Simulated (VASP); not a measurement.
# LaTl3 (Pm-3m) in VASP: single point with PBEsol

Aim: the single point of LaTl3 with PBEsol.

Everything below comes from runs of VASP 6.6.1. Logs are shortened: lines on timing, memory, paths and dates and some standing lists are left out, and cuts for length are marked.

## (1) The cell of the first run

The structure is cubic, space group Pm-3m (No. 221). Conventional cell: a = 4.799 Å, b = 4.799 Å, c = 4.799 Å, α = 90.00°, β = 90.00°, γ = 90.00°. Within 4.5 Å of La (site symmetry m-3m) lie 12 Tl at 3.39 Å. Within 4.5 Å of Tl (site symmetry 4/mmm) lie 4 La at 3.39 Å and 8 Tl at 3.39 Å.

## (2) Single point, PBEsol

INCAR reads:

```
SYSTEM = LaTl3
PREC = Accurate
ENCUT = 520
EDIFF = 1E-7
ISMEAR = -1
SIGMA = 0.05
LREAL = .False.
LASPH = .True.
NELM = 60
ALGO = Normal
ISIF = 2
LWAVE = .False.
LCHARG = .True.
GGA = PS
LELF = .True.
LVHAR = .True.
NBANDS = 33
```

KPOINTS reads:

```
regular mesh
0
Gamma
  8 8 8
  0 0 0
```

POSCAR reads:

```
LaTl3
1.0
    4.7990000000      0.0000000000      0.0000000000
    0.0000000000      4.7990000000      0.0000000000
    0.0000000000      0.0000000000      4.7990000000
La Tl
1 3
Direct
    0.0000000000      0.0000000000      0.0000000000
    0.0000000000      0.5000000000      0.5000000000
    0.5000000000      0.0000000000      0.5000000000
    0.5000000000      0.5000000000      0.0000000000
```

Potentials or basis: VASP PAW PBE potentials, release 64 (La, Tl_d).

Launch:

```console
$ cat potpaw_PBE.64/La/POTCAR potpaw_PBE.64/Tl_d/POTCAR > POTCAR
$ mpirun -np 1 vasp_std > vasp.out
```

OUTCAR:

```text
SYSTEM = LaTl3
   PREC = Accurate
   ENCUT = 520
   EDIFF = 1E-7
   ISMEAR = -1
   LREAL = .False.
   LASPH = .True.
   NELM = 60
   ISIF = 2
   GGA = PS

 ion  position               nearest neighbor table
   1  0.000  0.000  0.000-   2 3.39   3 3.39   4 3.39   2 3.39   3 3.39   2 3.39   4 3.39   2 3.39
                             3 3.39   4 3.39   3 3.39   4 3.39
   2  0.000  0.500  0.500-   1 3.39   3 3.39   4 3.39   1 3.39   4 3.39   1 3.39   3 3.39   1 3.39
                             3 3.39   4 3.39   4 3.39   3 3.39
   3  0.500  0.000  0.500-   1 3.39   2 3.39   4 3.39   1 3.39   4 3.39   2 3.39   4 3.39   4 3.39
                             1 3.39   2 3.39   1 3.39   2 3.39
   4  0.500  0.500  0.000-   1 3.39   2 3.39   3 3.39   2 3.39   3 3.39   1 3.39   3 3.39   3 3.39
                             1 3.39   2 3.39   2 3.39   1 3.39

  LATTYP: Found a simple cubic cell.
 ALAT       =     4.7990000000

  Lattice vectors:

 A1 = (   4.7990000000,   0.0000000000,   0.0000000000)
 A2 = (   0.0000000000,   4.7990000000,   0.0000000000)
 A3 = (   0.0000000000,   0.0000000000,   4.7990000000)

Analysis of symmetry for initial positions (statically):
=====================================================================
 Subroutine PRICEL returns:
 Original cell was already a primitive cell.

 Routine SETGRP: Setting up the symmetry group for a
 simple cubic supercell.

 Subroutine GETGRP returns: Found 48 space group operations
 (whereof 48 operations were pure point group operations)
 out of a pool of 48 trial point group operations.

The static configuration has the point symmetry O_h .

Analysis of symmetry for dynamics (positions and initial velocities):
=====================================================================
 Subroutine PRICEL returns:
 Original cell was already a primitive cell.

 Routine SETGRP: Setting up the symmetry group for a
 simple cubic supercell.

 Subroutine GETGRP returns: Found 48 space group operations
 (whereof 48 operations were pure point group operations)
 out of a pool of 48 trial point group operations.

The dynamic configuration has the point symmetry O_h .

 Subroutine INISYM returns: Found 48 space group operations
 (whereof 48 operations are pure point group operations),
 and found     1 'primitive' translations

----------------------------------------------------------------------------------------

                                     Primitive cell

  volume of cell :     110.5229

  direct lattice vectors                    reciprocal lattice vectors
     4.799000000  0.000000000  0.000000000     0.208376745  0.000000000  0.000000000
     0.000000000  4.799000000  0.000000000     0.000000000  0.208376745  0.000000000
     0.000000000  0.000000000  4.799000000     0.000000000  0.000000000  0.208376745

  length of vectors
     4.799000000  4.799000000  4.799000000     0.208376745  0.208376745  0.208376745

  position of ions in fractional coordinates (direct lattice)
     0.000000000  0.000000000  0.000000000
     0.000000000  0.500000000  0.500000000
     0.500000000  0.000000000  0.500000000
     0.500000000  0.500000000  0.000000000

  ion indices of the primitive-cell ions
   primitive index   ion index
                 1           1
                 2           2
                 3           3
                 4           4

----------------------------------------------------------------------------------------

 KPOINTS: regular mesh

Automatic generation of k-mesh.
 Grid dimensions read from file:
 generate k-points for:    8    8    8

 Generating k-lattice:

  Cartesian coordinates                     Fractional coordinates (reciprocal lattice)
     0.026047093  0.000000000  0.000000000     0.125000000  0.000000000  0.000000000
     0.000000000  0.026047093  0.000000000     0.000000000  0.125000000  0.000000000
     0.000000000  0.000000000  0.026047093     0.000000000  0.000000000  0.125000000

  Length of vectors
     0.026047093  0.026047093  0.026047093

  Shift w.r.t. Gamma in fractional coordinates (k-lattice)
     0.000000000  0.000000000  0.000000000

 Subroutine IBZKPT returns following result:
 ===========================================

 Found     35 irreducible k-points:

 Following reciprocal coordinates:
            Coordinates               Weight
  0.000000  0.000000  0.000000      1.000000
  0.125000  0.000000  0.000000      6.000000
  0.250000  0.000000  0.000000      6.000000
  0.375000  0.000000  0.000000      6.000000
  0.500000  0.000000  0.000000      3.000000
  0.125000  0.125000  0.000000     12.000000
[... 16 lines left out ...]
  0.375000  0.375000  0.125000     24.000000
  0.500000  0.375000  0.125000     24.000000
 [... further k-points ...]
   k-points           NKPTS =     35   k-points in BZ     NKDIM =     35   number of bands    NBANDS=     33
   number of dos      NEDOS =    301   number of ions     NIONS =      4
   total plane-waves  NPLWV =  46656
   dimension x,y,z NGX =    36 NGY =   36 NGZ =   36
   dimension x,y,z NGXF=    72 NGYF=   72 NGZF=   72
   ions per type =               1   3
   NGX,Y,Z   is equivalent  to a cutoff of  12.47, 12.47, 12.47 a.u.
   NGXF,Y,Z  is equivalent  to a cutoff of  24.94, 24.94, 24.94 a.u.
 SYSTEM =  LaTl3
   PREC   = accura    normal or accurate (medium, high low for compatibility)
   ISTART =      0    job   : 0-new  1-cont  2-samecut
   ICHARG =      2    charge: 1-file 2-atom 10-const
   ISPIN  =      1    spin polarized calculation?
   LNONCOLLINEAR =      F non collinear calculations
   LSORBIT =      F    spin-orbit coupling
   LASPH  =      T    aspherical Exc in radial PAW
   ENCUT  =  520.0 eV  38.22 Ry    6.18 a.u.   8.92  8.92  8.92*2*pi/ulx,y,z
   NELM   =     60;   NELMIN=  2; NELMDL= -5     # of ELM steps
   EDIFF  = 0.1E-06   stopping-criterion for ELM
   LREAL  =      F    real-space projection
   EDIFFG = 0.1E-05   stopping-criterion for IOM
   NSW    =      0    number of steps for IOM
   IBRION =     -1    ionic relax: 0-MD 1-quasi-New 2-CG
   NFREE  =      0    steps in history (QN), initial steepest desc. (CG)
   ISIF   =      2    stress and relaxation
   ISYM   =      2    0-nonsym 1-usesym 2-fastsym
   POTIM  = 0.5000    time-step for ionic-motion
   TEBEG  =    0.0;   TEEND  =   0.0 temperature during run
   PSTRESS=    0.0 pullay stress
   NELECT =      50.0000    total number of electrons
   NUPDOWN=      -1.0000    fix difference up-down
   EMIN   =  10.00;   EMAX   =-10.00  energy-range for DOS
   EFERMI =   0.00;   METHOD = LEGACY
   ISMEAR =    -1;   SIGMA  =   0.05  broadening in eV -4-tet -1-fermi 0-gaus
   EFERMI_NEDOS =   21; number of points for ismear=-14 and -15
   IALGO  =     38    algorithm
   IMIX   =      4    mixing-type and parameters
     AMIX     =   0.40;   BMIX     =  1.00
     AMIX_MAG =   1.60;   BMIX_MAG =  1.00
  volume/ion in A,a.u.               =      27.63       186.46
  Fermi-wavevector in a.u.,A,eV,Ry     =   1.256746  2.374905 21.489175  1.579410
  Thomas-Fermi vector in A             =   2.390439
   LORBIT       =      0    0 simple, 1 ext, 2 COOP (PROOUT), +10 PAW based schemes
   GGA     = PS    functional components
   LHFCALC =     F    Hartree Fock is set to
   AEXX    =    0.0000 exact exchange contribution
   IVDW    =     0    specifies the selected vdW correction
   LEPSILON=     F    determine dielectric tensor
   LRPA    =     F    only Hartree local field effects (RPA)
 non-spin polarized calculation
  energy-cutoff  :      520.00
  volume of cell :      110.52
 maximum number of plane-waves:      3016
 NGX is ok and might be reduce to    36
   NGX = 17   NGY = 17   NGZ = 17

 number of electron      50.0000026 magnetization

 Free energy of the ion-electron system (eV)
  ---------------------------------------------------
  ext. energy  EPLUGINS =         0.00000000
  ---------------------------------------------------
  free energy    TOTEN  =       -14.86408995 eV

  energy without entropy =      -14.84311023  energy(sigma->0) =      -14.85360009

 E-fermi :   7.7706     XC(G=0): -10.6765

 val. band max:        7.7688364452   @ k =   0.3750   0.3750   0.0000
 cond. band min:       7.8113257407   @ k =   0.2500   0.2500   0.1250
 fundamental gap:      0.0424892955
 Fermi energy:         7.7705809603

 k-point     1 :       0.0000    0.0000    0.0000
  band No.  band energies     occupation
      1     -24.9410      2.00000
      2      -8.6779      2.00000
      3      -8.6779      2.00000
      4      -8.6779      2.00000
      5      -3.9778      2.00000
      6      -3.9778      2.00000
[... 25 lines left out ...]
     32      10.0406      0.00000
     33      10.3150      0.00000

 k-point     2 :       0.1250    0.0000    0.0000
  band No.  band energies     occupation
      1     -24.9403      2.00000
      2      -8.7056      2.00000
      3      -8.6817      2.00000
      4      -8.6817      2.00000
      5      -3.9694      2.00000
      6      -3.9503      2.00000
[... 25 lines left out ...]
     32      10.0267      0.00000
     33      10.3094      0.00000

 k-point     3 :       0.2500    0.0000    0.0000
  band No.  band energies     occupation
      1     -24.9388      2.00000
      2      -8.7709      2.00000
      3      -8.6909      2.00000
      4      -8.6909      2.00000
      5      -3.9476      2.00000
      6      -3.8781      2.00000
[... 25 lines left out ...]
     32       9.9874      0.00000
     33      10.1166      0.00000

 k-point     4 :       0.3750    0.0000    0.0000
  band No.  band energies     occupation
      1     -24.9372      2.00000
      2      -8.8339      2.00000
      3      -8.6999      2.00000
      4      -8.6999      2.00000
      5      -3.9229      2.00000
      6      -3.7833      2.00000
[... 673 lines left out ...]
     32       9.8761      0.00000
     33       9.9443      0.00000

 k-point    23 :       0.3750    0.3750    0.1250
  band No.  band energies     occupation
      1     -24.9338      2.00000
      2      -8.8053      2.00000
      3      -8.7859      2.00000
      4      -8.7243      2.00000
      5      -3.8085      2.00000
      6      -3.7582      2.00000
[... 25 lines left out ...]
     32       9.8684      0.00000
     33       9.8934      0.00000

 k-point    24 :       0.5000    0.3750    0.1250
  band No.  band energies     occupation
      1     -24.9333      2.00000
      2      -8.8101      2.00000
      3      -8.7901      2.00000
      4      -8.7265      2.00000
      5      -3.7738      2.00000
      6      -3.7458      2.00000
[... 25 lines left out ...]
     32       9.8650      0.00000
     33       9.8679      0.00000

 [... further k-points ...]

------------------------ aborting loop because EDIFF is reached ----------------------------------------

  FORCE on cell =-STRESS in cart. coord.  units (eV):
  Direction    XX          YY          ZZ          XY          YZ          ZX
  --------------------------------------------------------------------------------------
  -------------------------------------------------------------------------------------
  Total       -0.1768179     -0.1768179     -0.1768179      0.0000000     -0.0000000      0.0000000
  in kB       -2.5632116     -2.5632116     -2.5632116      0.0000000     -0.0000000      0.0000000
  external PRESSURE =      -2.5632116 kB  Pullay stress =       0.0000000 kB

 VOLUME and BASIS-vectors are now :
 -----------------------------------------------------------------------------
  energy-cutoff  :      520.00
  volume of cell :      110.52
      direct lattice vectors                 reciprocal lattice vectors
     4.799000000  0.000000000  0.000000000     0.208376745  0.000000000  0.000000000
     0.000000000  4.799000000  0.000000000     0.000000000  0.208376745  0.000000000
     0.000000000  0.000000000  4.799000000     0.000000000  0.000000000  0.208376745

 POSITION                                       TOTAL-FORCE (eV/Angst)
 -----------------------------------------------------------------------------------
      0.00000      0.00000      0.00000         0.000000      0.000000      0.000000
      0.00000      2.39950      2.39950         0.000000      0.000000      0.000000
      2.39950      0.00000      2.39950         0.000000      0.000000      0.000000
      2.39950      2.39950      0.00000         0.000000      0.000000      0.000000
 -----------------------------------------------------------------------------------
    total drift:                                0.000000      0.000000      0.000000

  FREE ENERGIE OF THE ION-ELECTRON SYSTEM (eV)
  ---------------------------------------------------
  free  energy   TOTEN  =       -14.8640899519 eV

  energy  without entropy=      -14.8431102325  energy(sigma->0) =      -14.85360009
```

Wall time 3.6 min (1 thread of Intel Xeon 8259CL, shared host); peak memory 0.29 GiB.

Results:

| Item | Value |
| --- | --- |
| Free energy | -14.8641 eV |
| Pressure | -0.3 GPa |
| Band gap on the k mesh | zero (band 25 reaches 8.05 eV, above the bottom of band 26 at 6.52 eV) |

Caveat: the PAW data sets were made with another functional, which shifts forces and pressure a little; spin-orbit coupling is left out, which moves the levels of the heavy elements.
